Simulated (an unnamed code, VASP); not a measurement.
# Te (Tellurium): VASP beside the unnamed code

Wanted: the spread between two codes on one cell, functional and k mesh. The cell is taken from a series of runs on this material, whose earlier steps may have relaxed, scaled, displaced or heated it; both programs get it as it stands.

Program: the unnamed code. Level of theory: plane waves, with VASP 6.6.1 beside it; PBEsol. Results are calculated unless marked as measured.

## 1. The structure

Symmetry: P3_121, No. 152, trigonal system. The conventional cell has a = 4.096 Å, b = 4.096 Å, c = 5.956 Å, α = 90.00°, β = 90.00°, γ = 120.00°. Nearest to Te lie 6 Te at 2.92 to 3.18 Å.

Structure file:

```cif
data_structure
_symmetry_space_group_name_H-M 'P3_121'
_symmetry_Int_Tables_number 152
_cell_length_a 4.0957
_cell_length_b 4.0957
_cell_length_c 5.9564
_cell_angle_alpha 90.000
_cell_angle_beta 90.000
_cell_angle_gamma 120.000
_cell_volume 86.53
loop_
_atom_site_label
_atom_site_type_symbol
_atom_site_symmetry_multiplicity
_atom_site_Wyckoff_symbol
_atom_site_fract_x
_atom_site_fract_y
_atom_site_fract_z
_atom_site_occupancy
Te1 Te 3 a 0.30119 0.00000 0.33333 1
```

## 2. The unnamed code: zone-centre phonons, PBEsol

The unnamed code runs on its PAW soft_1 files.

Second derivatives magnify differences that forces hide, and they need a tight electronic threshold.

input.yaml

```yaml
crystal:
  lattice:
    - [4.0957094553, 0.0, 0.0]
    - [-2.0478547277, 3.5469884348, 0.0]
    - [0.0, 0.0, 5.9564284522]
  atoms:
    - { symbol: Te, position: [0.3011869682, 0.0, 0.3333333333] }
    - { symbol: Te, position: [0.0, 0.3011869682, 0.6666666667] }
    - { symbol: Te, position: [0.6988130318, 0.6988130318, 0.0] }
kpoints:
  mp_grid: { grid: [12, 12, 8] }
hamiltonian:
  xc: pbesol
  pseudopotentials: { kind: paw, paw: { folder: soft_1 }, xc_functional: pbe }
scf:
  occupations: { method: methfessel_paxton, width: 0.2 }
output:
  eigenvalues: true
phonons:
  method: dfpt
```

The run is started by

```sh
$ dft run input.yaml --threads 4 --pin off --max-ram 10240MiB --backend cpu --events-out ev --progress --plain --runs-dir out
```

Numbers of over 12 decimals in the logs are rounded to 6 here.

Output:

```text
zone centre: on kpoints.mp_grid the ground state, and the responses unless they are solved on pairs of k-points, stand on 320 of the mesh's 1152 k-points, reduced under 2 symmetry operations, with k and −k counted as one. Each operation leaves every solved displacement unchanged or reverses it
Engine: dft, aarch64-unknown-linux-gnu
Pseudopotentials: kind: paw
Pseudopotential: Te, paw, valence charge 16, recommended cutoff 420 eV (normal), soft_1/Te.paw
Functional definition: PBEsol
  exchange = pbesol_x
  correlation = pbesol_c
Crystal: 3 atoms, lattice volume = 86.532 Å³
Basis set: ecut = 420 eV, 1663 PW (Γ), exchange–correlation on 60×60×96 points (8 copies of the dense FFT grid, shifted against one another)
Bands: 29, of which v1, the nominal top of the filled ones, is band 24 counted from 1 (23 counted from 0)
Symmetry: 6 space group operations
k-points: 320 of 1152 (irreducible under 2 space group operations, time reversal used)
Non-local potential: Te, projectors of the file, l = 0: 2, l = 1: 2, l = 2: 2, l = 3: 1
PAW form: soft (Blöchl's): semilocal exchange-correlation on the pseudo side does not see the compensation charge
PAW frozen core: Te, regenerated for the run's functional, and the local potential with it (the file was generated under x = pbe(κ = 0.804, μ = 0.219515), c = pbe(β = 0.066725))
PAW one-centre angular grid: Te, 590 points (default); XC on 64 Gauss nodes
Initial density: superposition of atomic densities (chi_scale 0.1, normalization cell)
Initial wavefunctions: pseudopotential atomic-orbital guess
Functional: x = pbesol(κ = 0.804, μ = 0.123457), c = pbesol(β = 0.046)
SCF iter   1: F=—  HF=-20704.685729 eV  |F-HF|=—  |Δ(HF+E_count)|=         —  Δρ=1.29e-2  dr2=9.99e-2  ethr=3.10e-3  ⟨swp⟩=8.7  Hψ=46282  notcnv=0
preconditioner: auto → Kerker (q_TF=auto, 2.473 Å⁻¹)  [metal: Δε(μ)=0.031 eV  Ē_g=9.017 eV  σ=0.200 eV  W_gap=0.13  n_scr=22 (ndim 8)  ℏωp=16.9 eV  f_vac=0.000  D(μ)=0.26/eV (n_scr^D=0)]
SCF iter   2: F=—  HF=-20704.676498 eV  |F-HF|=—  |Δ(HF+E_count)|=   9.23e-3  S|Δr|=    0.00e0  Δρ=8.23e-3  dr2=4.19e-2  ethr=2.08e-4  ⟨swp⟩=1.0  Hψ=11846  notcnv=0  defer=1
SCF iter   3: F=—  HF=-20704.671221 eV  |F-HF|=—  |Δ(HF+E_count)|=   5.28e-3  S|Δr|=    0.00e0  Δρ=1.30e-3  dr2=1.16e-3  ethr=8.73e-5  ⟨swp⟩=2.0  Hψ=16841  notcnv=0  defer=1
SCF iter   4: F=—  HF=-20704.670560 eV  |F-HF|=—  |Δ(HF+E_count)|=   6.61e-4  S|Δr|=    0.00e0  Δρ=6.31e-4  dr2=3.59e-4  ethr=2.42e-6  ⟨swp⟩=2.0  Hψ=16848  notcnv=0  defer=1
SCF iter   5: F=—  HF=-20704.670621 eV  |F-HF|=—  |Δ(HF+E_count)|=   6.03e-5  S|Δr|=    0.00e0  Δρ=1.92e-4  dr2=3.49e-5  ethr=7.48e-7  ⟨swp⟩=2.0  Hψ=16865  notcnv=0  defer=1
SCF iter   6: F=—  HF=-20704.670622 eV  |F-HF|=—  |Δ(HF+E_count)|=   1.55e-6  S|Δr|=    0.00e0  Δρ=4.19e-5  dr2=2.28e-6  ethr=7.28e-8  ⟨swp⟩=2.0  Hψ=16876  notcnv=0  defer=1
SCF iter   7: F=—  HF=-20704.670620 eV  |F-HF|=—  |Δ(HF+E_count)|=   2.39e-6  S|Δr|=    0.00e0  Δρ=8.63e-6  dr2=6.38e-8  ethr=4.75e-9  ⟨swp⟩=3.0  Hψ=17755  notcnv=0  defer=1
SCF iter   8: F=—  HF=-20704.670620 eV  |F-HF|=—  |Δ(HF+E_count)|=   1.05e-8  S|Δr|=    0.00e0  Δρ=2.39e-6  dr2=3.15e-9  ethr=1.33e-10  ⟨swp⟩=2.0  Hψ=16837  notcnv=0  defer=1
SCF iter   9: F=—  HF=-20704.670620 eV  |F-HF|=—  |Δ(HF+E_count)|=  3.64e-11  S|Δr|=    0.00e0  Δρ=8.46e-7  dr2=5.63e-10  ethr=6.56e-12  ⟨swp⟩=2.0  Hψ=16844  notcnv=0  defer=1
SCF iter  10: F=—  HF=-20704.670620 eV  |F-HF|=—  |Δ(HF+E_count)|=  1.46e-10  S|Δr|=    0.00e0  Δρ=2.34e-7  dr2=5.30e-11  ethr=1.17e-12  ⟨swp⟩=2.0  Hψ=16841  notcnv=0  defer=1
SCF iter  11: F=-20704.670620 eV  HF=-20704.670620 eV  |F-HF|=3.64e-12  |Δ(HF+E_count)|=  3.64e-12  S|Δr|=    0.00e0  Δρ=4.67e-8  dr2=2.39e-12  ethr=1.00e-12  ⟨swp⟩=9.2  Hψ=53969  notcnv=0
SCF 1 converged in 11 iterations: F = -20704.670620 eV  dr2 = 2.39e-12
  greatest PAW one-centre occupation: 0.998 electrons in one spin orbital (limit 2), on the Te atom at site 1 (counted from 0), in its partial waves of l = 2
DFPT response loops at Γ: preconditioner auto → Kerker (q_TF=auto, 2.473 Å⁻¹) (partly filled bands, converged f_vac=0.001); β = 1.00, the filter's whole step (`scf.mixing.beta` (0.50) is not read by the response loops under this deck's `scf.mixing.preconditioner`; to damp them name `kerker` or `kerker_dos`, under which they read `scf.mixing.beta`, and type it under 1.00, their step now; both keys bind the ground state too); Broyden in place of MSR1
SCF converged after 11 iterations
Stability not checked: this state was not tested for a lower state beside it, because cold or Methfessel-Paxton smearing, or corrected tetrahedra, fill the levels in a way that the test cannot read (fill_not_monotonic; see scf.lower_state_search)
Free energy (F): -20704.670620 eV
Harris-Foulkes:  -20704.670620 eV  (|F-HF|=3.64e-12)
Internal energy: -20704.675736 eV  (E = F + TS)
E sigma→0 (E₀):  -20704.671899 eV
Entropy (-TS):   0.005117 eV (1.706 meV/atom)
Fermi energy:    11.159088 eV
--- Per-component energies (eV) ---
  E_band       = -692.904948
  E_kinetic    = 520.822078
  E_local      = -4407.978869  (includes V_loc(G=0)·N_el)
  E_nonlocal   = 201.241321
  E_hartree    = 2239.689428
  E_xc         = -368.177112
  E_vxc        = -310.112434  (∫ρ·V_xc dr)
  E_paw        = -13773.632527  (= ΣΔE_a)
  E_vpaw       = -1176.256126  (= ΣTr[D̂ρ^β])
  E_aug_tail   = 0.000259  (compensation charges beyond the density's cutoff)
  E_ewald      = -5117.764748
  E_core_change = 1.124434  (= ΣΔE_core)
  E_smearing   = 0.005117  (= −TS)
  E_closure    = 0.000000  (closes the sum)
  Σ components = -20704.670620   (vs F -20704.670620, Δ=0.00e0)
--- Band table (eV; the first three rows and the last of 320) ---
  k-point 0: bands = [... 20 lower, 8.9114, 9.4298, 9.4298, 9.8318, 12.4514, 12.4514, 13.3186, 15.8708, ... 1 higher]
  k-point 1: bands = [... 20 lower, 8.9010, 9.4917, 9.8671, 9.8940, 12.2873, 12.3001, 13.1454, 15.2668, ... 1 higher]
  k-point 2: bands = [... 20 lower, 8.7877, 9.7627, 10.0749, 10.3709, 11.9114, 11.9379, 12.7208, 14.8332, ... 1 higher]
  k-point 319: bands = [... 20 lower, 6.0246, 9.5014, 9.8718, 11.1669, 11.7768, 12.6675, 12.7735, 16.1150, ... 1 higher]
--- Phonons (Γ-DFPT): 3 representative perturbations + reference, on 320 of 1152 k-points (Σ response iterations 9) ---
  k mesh reduced under 2 symmetry operations, with k and −k counted as one. Each operation leaves every solved displacement unchanged or reverses it
  ASR residual: 6.258e-5 → 0.000e0 eV/Å²; symmetrization residual: 1.158e-5 eV/Å²
  ASR residual per site (eV/Å²): 6.26e-5 6.26e-5 6.26e-5
  Γ frequencies (cm⁻¹): 0.00 0.00 0.00 76.43 76.43 87.67 88.23 126.97 126.97
  non-analytic LO–TO correction: not included (Born effective charges unavailable; polar crystals: no LO–TO splitting at Γ)
```

It took 2.4 min on 4 threads of Arm Neoverse N1, shared host; peak memory 2.3 GiB.

Reading the cycles: dr2 is the Hartree energy of the density residual (eV), the measure of convergence; HF is the Harris–Foulkes estimate of the energy, which meets the free energy F at convergence.

[end of part 1 of 2]

[Lines on the potential files, build, host, timing and source positions are cut from VASP's logs without a mark.]

[Logs are printed without paths, hosts, clocks, repeated set-up lines and the standing remarks that a program may print on its own settings, such as how far it seeks lower states.]

[Hosts, paths, dates, database ids (printed as entryN), source tags and the programs' standing remarks are cut or masked in the printed files.]

[VASP runs that did not converge can be left out without a line of their own.]
